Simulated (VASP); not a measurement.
# Cs2InBiF6 (Fm-3m) in VASP: notebook

Runs on Cs2InBiF6. Level: r2SCAN. Tasks: single point.

Everything below comes from runs of VASP 6.6.1. Logs are shortened: lines on timing, memory, paths and dates and some standing lists are left out, and cuts for length are marked.

**1. The cell of the first run**

The structure is cubic, space group Fm-3m (No. 225). The conventional cell has a = 9.700 Å, b = 9.700 Å, c = 9.700 Å, α = 90.00°, β = 90.00°, γ = 90.00°. Cs (site symmetry -43m) has 12 F at 3.43 Å and 4 In at 4.20 Å and 4 Bi at 4.20 Å within 4.5 Å. Within 3.4 Å of In (site symmetry m-3m) lie 6 F at 2.59 Å. Bi (site symmetry m-3m) has 6 F at 2.26 Å within 3.0 Å. Within 3.0 Å of F (site symmetry 4mm) lie 1 Bi at 2.26 Å and 1 In at 2.59 Å.

**2. Single point, r2SCAN**

Input file POSCAR:

```
Cs2InBiF6
1.0
    0.0000000000      4.8501811370      4.8501811370
    4.8501811370      0.0000000000      4.8501811370
    4.8501811370      4.8501811370      0.0000000000
Cs In Bi F
2 1 1 6
Direct
    0.7500000000      0.7500000000      0.7500000000
    0.2500000000      0.2500000000      0.2500000000
    0.5000000000      0.5000000000      0.5000000000
    0.0000000000      0.0000000000      0.0000000000
    0.7669411205      0.2330588795      0.2330588795
    0.2330588795      0.2330588795      0.7669411205
    0.2330588795      0.7669411205      0.7669411205
    0.2330588795      0.7669411205      0.2330588795
    0.7669411205      0.2330588795      0.7669411205
    0.7669411205      0.7669411205      0.2330588795
```

Input file INCAR.step1:

```
  PREC = Accurate
  ENCUT = 520
  ISMEAR = 0
  SIGMA = 0.02
  LREAL = False
  LASPH = True
  NELM = 100
  NBANDS = 55
  GGA = PE
  ALGO = Normal
  EDIFF = 1E-4
  LWAVE = True
  LCHARG = False
```

Input file INCAR.step2:

```
  PREC = Accurate
  ENCUT = 520
  EDIFF = 1E-6
  ISMEAR = 0
  SIGMA = 0.02
  LREAL = False
  LASPH = True
  NELM = 100
  ALGO = Normal
  ISIF = 2
  LWAVE = False
  LCHARG = True
  METAGGA = R2SCAN
  LMIXTAU = True
  LELF = True
  LVHAR = True
  NBANDS = 55
  ISTART = 1
```

Input file KPOINTS:

```
Automatic mesh
0
Gamma
  6 6 6
```

Potentials or basis: VASP PAW PBE potentials, release 64 (Cs_sv, In_d, Bi_d, F).

Launch:

```sh
$ cat potpaw_PBE.64/Cs_sv/POTCAR potpaw_PBE.64/In_d/POTCAR potpaw_PBE.64/Bi_d/POTCAR potpaw_PBE.64/F/POTCAR > POTCAR
$ cp INCAR.step1 INCAR
$ mpirun -np 1 vasp_std > vasp.out
$ cp INCAR.step2 INCAR
$ mpirun -np 1 vasp_std > vasp.out
```

OUTCAR:

```text
PREC = Accurate
   ENCUT = 520
   EDIFF = 1E-6
   ISMEAR = 0
   LREAL = False
   LASPH = True
   NELM = 100
   ISIF = 2
   METAGGA = R2SCAN
   ISTART = 1

 ion  position               nearest neighbor table
   1  0.750  0.750  0.750-
   2  0.250  0.250  0.250-
   3  0.500  0.500  0.500-   5 2.59   6 2.59   7 2.59   8 2.59   9 2.59  10 2.59
   4  0.000  0.000  0.000-   5 2.26   6 2.26   7 2.26   8 2.26   9 2.26  10 2.26
   5  0.767  0.233  0.233-   4 2.26   3 2.59
   6  0.233  0.233  0.767-   4 2.26   3 2.59
   7  0.233  0.767  0.767-   4 2.26   3 2.59
   8  0.233  0.767  0.233-   4 2.26   3 2.59
   9  0.767  0.233  0.767-   4 2.26   3 2.59
  10  0.767  0.767  0.233-   4 2.26   3 2.59

  LATTYP: Found a face centered cubic cell.
 ALAT       =     9.7003622740

  Lattice vectors:

 A1 = (   0.0000000000,   4.8501811370,   4.8501811370)
 A2 = (   4.8501811370,   0.0000000000,   4.8501811370)
 A3 = (   4.8501811370,   4.8501811370,   0.0000000000)

Analysis of symmetry for initial positions (statically):
=====================================================================
 Subroutine PRICEL returns:
 Original cell was already a primitive cell.

 Routine SETGRP: Setting up the symmetry group for a
 face centered cubic supercell.

 Subroutine GETGRP returns: Found 48 space group operations
 (whereof 48 operations were pure point group operations)
 out of a pool of 48 trial point group operations.

The static configuration has the point symmetry O_h .

Analysis of symmetry for dynamics (positions and initial velocities):
=====================================================================
 Subroutine PRICEL returns:
 Original cell was already a primitive cell.

 Routine SETGRP: Setting up the symmetry group for a
 face centered cubic supercell.

 Subroutine GETGRP returns: Found 48 space group operations
 (whereof 48 operations were pure point group operations)
 out of a pool of 48 trial point group operations.

The dynamic configuration has the point symmetry O_h .

 Subroutine INISYM returns: Found 48 space group operations
 (whereof 48 operations are pure point group operations),
 and found     1 'primitive' translations

----------------------------------------------------------------------------------------

                                     Primitive cell

  volume of cell :     228.1938

  direct lattice vectors                    reciprocal lattice vectors
     0.000000000  4.850181137  4.850181137    -0.103088933  0.103088933  0.103088933
     4.850181137  0.000000000  4.850181137     0.103088933 -0.103088933  0.103088933
     4.850181137  4.850181137  0.000000000     0.103088933  0.103088933 -0.103088933

  length of vectors
     6.859191944  6.859191944  6.859191944     0.178555270  0.178555270  0.178555270

  position of ions in fractional coordinates (direct lattice)
     0.750000000  0.750000000  0.750000000
     0.250000000  0.250000000  0.250000000
     0.500000000  0.500000000  0.500000000
     0.000000000  0.000000000  0.000000000
     0.766941121  0.233058879  0.233058879
     0.233058879  0.233058879  0.766941121
     0.233058879  0.766941121  0.766941121
     0.233058879  0.766941121  0.233058879
     0.766941121  0.233058879  0.766941121
     0.766941121  0.766941121  0.233058879

  ion indices of the primitive-cell ions
   primitive index   ion index
                 1           1
                 2           2
                 3           3
                 4           4
                 5           5
                 6           6
                 7           7
                 8           8
                 9           9
                10          10

----------------------------------------------------------------------------------------

 KPOINTS: Automatic mesh

Automatic generation of k-mesh.
 Grid dimensions read from file:
 generate k-points for:    6    6    6

 Generating k-lattice:

  Cartesian coordinates                     Fractional coordinates (reciprocal lattice)
    -0.017181489  0.017181489  0.017181489     0.166666667  0.000000000  0.000000000
     0.017181489 -0.017181489  0.017181489     0.000000000  0.166666667  0.000000000
     0.017181489  0.017181489 -0.017181489     0.000000000  0.000000000  0.166666667

  Length of vectors
     0.029759212  0.029759212  0.029759212

  Shift w.r.t. Gamma in fractional coordinates (k-lattice)
     0.000000000  0.000000000  0.000000000

 Subroutine IBZKPT returns following result:
 ===========================================

 Found     16 irreducible k-points:

 Following reciprocal coordinates:
            Coordinates               Weight
  0.000000  0.000000  0.000000      1.000000
  0.166667  0.000000  0.000000      8.000000
  0.333333  0.000000  0.000000      8.000000
  0.500000  0.000000  0.000000      4.000000
  0.166667  0.166667  0.000000      6.000000
  0.333333  0.166667  0.000000     24.000000
[... 8 lines left out ...]
 -0.333333  0.333333  0.166667     24.000000
 -0.333333  0.500000  0.166667     12.000000
   k-points           NKPTS =     16   k-points in BZ     NKDIM =     16   number of bands    NBANDS=     55
   number of dos      NEDOS =    301   number of ions     NIONS =     10
   total plane-waves  NPLWV = 157464
   dimension x,y,z NGX =    54 NGY =   54 NGZ =   54
   dimension x,y,z NGXF=   108 NGYF=  108 NGZF=  108
   ions per type =               2   1   1   6
   NGX,Y,Z   is equivalent  to a cutoff of  13.09, 13.09, 13.09 a.u.
   NGXF,Y,Z  is equivalent  to a cutoff of  26.18, 26.18, 26.18 a.u.
 SYSTEM =  unknown system
   PREC   = accura    normal or accurate (medium, high low for compatibility)
   ISTART =      1    job   : 0-new  1-cont  2-samecut
   ICHARG =      0    charge: 1-file 2-atom 10-const
   ISPIN  =      1    spin polarized calculation?
   LNONCOLLINEAR =      F non collinear calculations
   LSORBIT =      F    spin-orbit coupling
   LASPH  =      T    aspherical Exc in radial PAW
   ENCUT  =  520.0 eV  38.22 Ry    6.18 a.u.  12.75 12.75 12.75*2*pi/ulx,y,z
   NELM   =    100;   NELMIN=  2; NELMDL=  0     # of ELM steps
   EDIFF  = 0.1E-05   stopping-criterion for ELM
   LREAL  =      F    real-space projection
   EDIFFG = 0.1E-04   stopping-criterion for IOM
   NSW    =      0    number of steps for IOM
   IBRION =     -1    ionic relax: 0-MD 1-quasi-New 2-CG
   NFREE  =      0    steps in history (QN), initial steepest desc. (CG)
   ISIF   =      2    stress and relaxation
   ISYM   =      2    0-nonsym 1-usesym 2-fastsym
   POTIM  = 0.5000    time-step for ionic-motion
   TEBEG  =    0.0;   TEEND  =   0.0 temperature during run
   PSTRESS=    0.0 pullay stress
   NELECT =      88.0000    total number of electrons
   NUPDOWN=      -1.0000    fix difference up-down
   EMIN   =  10.00;   EMAX   =-10.00  energy-range for DOS
   EFERMI =   0.00;   METHOD = LEGACY
   ISMEAR =     0;   SIGMA  =   0.02  broadening in eV -4-tet -1-fermi 0-gaus
   EFERMI_NEDOS =   21; number of points for ismear=-14 and -15
   IALGO  =     38    algorithm
   IMIX   =      4    mixing-type and parameters
     AMIX     =   0.40;   BMIX     =  1.00
     AMIX_MAG =   1.60;   BMIX_MAG =  1.00
  volume/ion in A,a.u.               =      22.82       153.99
  Fermi-wavevector in a.u.,A,eV,Ry     =   1.191611  2.251818 19.319406  1.419936
  Thomas-Fermi vector in A             =   2.327668
   LORBIT       =      0    0 simple, 1 ext, 2 COOP (PROOUT), +10 PAW based schemes
   METAGGA = R2SCAN    functional components
   LHFCALC =     F    Hartree Fock is set to
   AEXX    =    0.0000 exact exchange contribution
   IVDW    =     0    specifies the selected vdW correction
   LEPSILON=     F    determine dielectric tensor
   LRPA    =     F    only Hartree local field effects (RPA)
 non-spin polarized calculation
 Gauss-broadening in eV      SIGMA  =   0.02
  energy-cutoff  :      520.00
  volume of cell :      228.19
 maximum number of plane-waves:      6183
 NGX is ok and might be reduce to    54
   NGX = 25   NGY = 25   NGZ = 25

 number of electron      87.9999974 magnetization

 Free energy of the ion-electron system (eV)
  ---------------------------------------------------
  ext. energy  EPLUGINS =         0.00000000
  ---------------------------------------------------
  free energy    TOTEN  =      -175.36783625 eV

  energy without entropy =     -175.36783625  energy(sigma->0) =     -175.36783625

 E-fermi :   2.6474     XC(G=0):  -8.9700

 val. band max:        2.4572577004   @ k =   0.0000   0.0000   0.0000
 cond. band min:       4.8032406384   @ k =   0.0000   0.0000   0.0000
 fundamental gap:      2.3459829380
 Fermi energy:         2.6473913794

 k-point     1 :       0.0000    0.0000    0.0000
  band No.  band energies     occupation
      1     -22.9596      2.00000
      2     -22.9596      2.00000
      3     -22.5386      2.00000
      4     -22.2748      2.00000
      5     -22.2748      2.00000
      6     -22.2748      2.00000
[... 47 lines left out ...]
     54       8.9574      0.00000
     55       8.9574      0.00000

 k-point     2 :       0.1667    0.0000    0.0000
  band No.  band energies     occupation
      1     -22.9602      2.00000
      2     -22.9602      2.00000
      3     -22.5301      2.00000
      4     -22.2819      2.00000
      5     -22.2734      2.00000
      6     -22.2734      2.00000
[... 47 lines left out ...]
     54       9.1076      0.00000
     55       9.1080      0.00000

 k-point     3 :       0.3333    0.0000    0.0000
  band No.  band energies     occupation
      1     -22.9615      2.00000
      2     -22.9615      2.00000
      3     -22.5119      2.00000
      4     -22.2983      2.00000
      5     -22.2711      2.00000
      6     -22.2711      2.00000
[... 688 lines left out ...]
 k-point    15 :      -0.3333    0.3333    0.1667
  band No.  band energies     occupation
      1     -22.9683      2.00000
      2     -22.9613      2.00000
      3     -22.4959      2.00000
      4     -22.2913      2.00000
      5     -22.2768      2.00000
      6     -22.2734      2.00000
[... 47 lines left out ...]
     54       8.7440      0.00000
     55       8.9499      0.00000

 k-point    16 :      -0.3333    0.5000    0.1667
  band No.  band energies     occupation
      1     -22.9714      2.00000
      2     -22.9604      2.00000
      3     -22.4942      2.00000
      4     -22.2808      2.00000
      5     -22.2799      2.00000
      6     -22.2775      2.00000
[... 47 lines left out ...]
     54       8.8927      0.00000
     55       8.9231      0.00000

------------------------ aborting loop because EDIFF is reached ----------------------------------------

  FORCE on cell =-STRESS in cart. coord.  units (eV):
  Direction    XX          YY          ZZ          XY          YZ          ZX
  --------------------------------------------------------------------------------------
  -------------------------------------------------------------------------------------
  Total        0.0513488      0.0513488      0.0513488     -0.0000000      0.0000000      0.0000000
  in kB        0.3605264      0.3605264      0.3605264     -0.0000000      0.0000000      0.0000000
  external PRESSURE =       0.3605264 kB  Pullay stress =       0.0000000 kB

 VOLUME and BASIS-vectors are now :
 -----------------------------------------------------------------------------
  energy-cutoff  :      520.00
  volume of cell :      228.19
      direct lattice vectors                 reciprocal lattice vectors
     0.000000000  4.850181137  4.850181137    -0.103088933  0.103088933  0.103088933
     4.850181137  0.000000000  4.850181137     0.103088933 -0.103088933  0.103088933
     4.850181137  4.850181137  0.000000000     0.103088933  0.103088933 -0.103088933

 POSITION                                       TOTAL-FORCE (eV/Angst)
 -----------------------------------------------------------------------------------
      7.27527      7.27527      7.27527         0.000000      0.000000      0.000000
      2.42509      2.42509      2.42509        -0.000000      0.000000     -0.000000
      4.85018      4.85018      4.85018         0.000000      0.000000     -0.000000
      0.00000      0.00000      0.00000         0.000000      0.000000     -0.000000
      2.26076      4.85018      4.85018         0.055721      0.000000      0.000000
      4.85018      4.85018      2.26076         0.000000      0.000000      0.055721
      7.43961      4.85018      4.85018        -0.055721      0.000000      0.000000
      4.85018      2.26076      4.85018         0.000000      0.055721      0.000000
      4.85018      7.43961      4.85018         0.000000     -0.055721      0.000000
      4.85018      4.85018      7.43961         0.000000      0.000000     -0.055721
 -----------------------------------------------------------------------------------
    total drift:                                0.000000      0.000000      0.000000

  FREE ENERGIE OF THE ION-ELECTRON SYSTEM (eV)
  ---------------------------------------------------
  free  energy   TOTEN  =      -175.3678362544 eV

  energy  without entropy=     -175.3678362544  energy(sigma->0) =     -175.36783625
```

Run time: 20 min. Hardware: 1 thread of Intel Xeon 8259CL, shared host; peak memory 0.55 GiB.

Results:

* Free energy: -175.3678 eV
* Pressure: 0.0 GPa
* Largest force: 0.056 eV/Å
* Band gap on the k mesh: 2.35 eV

Forces in eV/Å, atoms in the order of the input:
```
Cs   0.000  0.000  0.000
Cs   0.000  0.000  0.000
In   0.000  0.000  0.000
Bi   0.000  0.000  0.000
F    0.056  0.000  0.000
F    0.000  0.000  0.056
F   -0.056  0.000  0.000
F    0.000  0.056  0.000
F    0.000 -0.056  0.000
F    0.000  0.000 -0.056
```

Levels at points of the mesh, in eV from the valence-band top:
```
           k point  band 40  band 41  band 42  band 43  band 44  band 45  band 46  band 47  band 48  band 49
(0.00, 0.00, 0.00)    -4.57    -4.53    -4.53    -4.53     0.00     2.35     2.35     2.35     4.28     4.28
(0.50, 0.00, 0.00)    -4.61    -4.61    -4.61    -2.92    -1.41     3.63     3.63     4.08     4.12     4.12
(0.50, 0.50, 0.00)    -4.70    -4.70    -4.54    -2.74    -0.67     2.73     3.27     3.27     4.89     4.96
```

Caveat: the PAW data sets were made with another functional, which shifts forces and pressure a little; spin-orbit coupling is left out, which moves the levels of the heavy elements. A k mesh can miss the band edges.

(Part 1 of 2 ends here.)
